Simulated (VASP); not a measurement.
A run of VASP 6.6.1:

The input INCAR:

```
SYSTEM = In2Au
PREC     = Accurate       ! precision mode
ENCUT    = 520            ! plane-wave cutoff, eV
EDIFF    = 1E-6           ! SCF threshold, eV
ISMEAR   = -1             ! smearing method
SIGMA    = 0.05           ! smearing width, eV
LREAL    = .FALSE.        ! projectors in reciprocal space
LASPH    = .TRUE.         ! aspherical terms in the spheres
NELM     = 80             ! most SCF steps
ALGO     = Normal         ! electronic algorithm
ISIF     = 2              ! what is computed and relaxed
LWAVE    = .FALSE.        ! write WAVECAR
LCHARG   = .FALSE.        ! write CHGCAR
GGA      = PS             ! functional
NBANDS   = 26             ! bands
```

Contents of KPOINTS:

```
Automatic mesh
0
G
  10 10 10
  0 0 0
```

Contents of POSCAR:

```
In2Au
1.0
    0.0000000000      2.5803204100      2.5803204100
    2.5803204100      0.0000000000      2.5803204100
    2.5803204100      2.5803204100      0.0000000000
In Au
2 1
Direct
    0.2500000000      0.2500000000      0.2500000000
    0.7500000000      0.7500000000      0.7500000000
    0.0000000000      0.0000000000      0.0000000000
```

Potentials or basis: VASP PAW PBE potentials, release 64 (In_d, Au).

The run is started by

```console
$ cat potpaw_PBE.64/In_d/POTCAR potpaw_PBE.64/Au/POTCAR > POTCAR
$ mpirun -np 1 vasp_std > vasp.out
```

Hardware: 1 thread of Intel(R) Xeon(R) 6975P-C (Granite Rapids) (shared host).

Q: How long does it take, and how much memory?

A: Run time: 22 s on 1 thread of Intel(R) Xeon(R) 6975P-C (Granite Rapids), on a shared host, peak memory 0.18 GiB. Counts: scf iterations 12, k points 47.
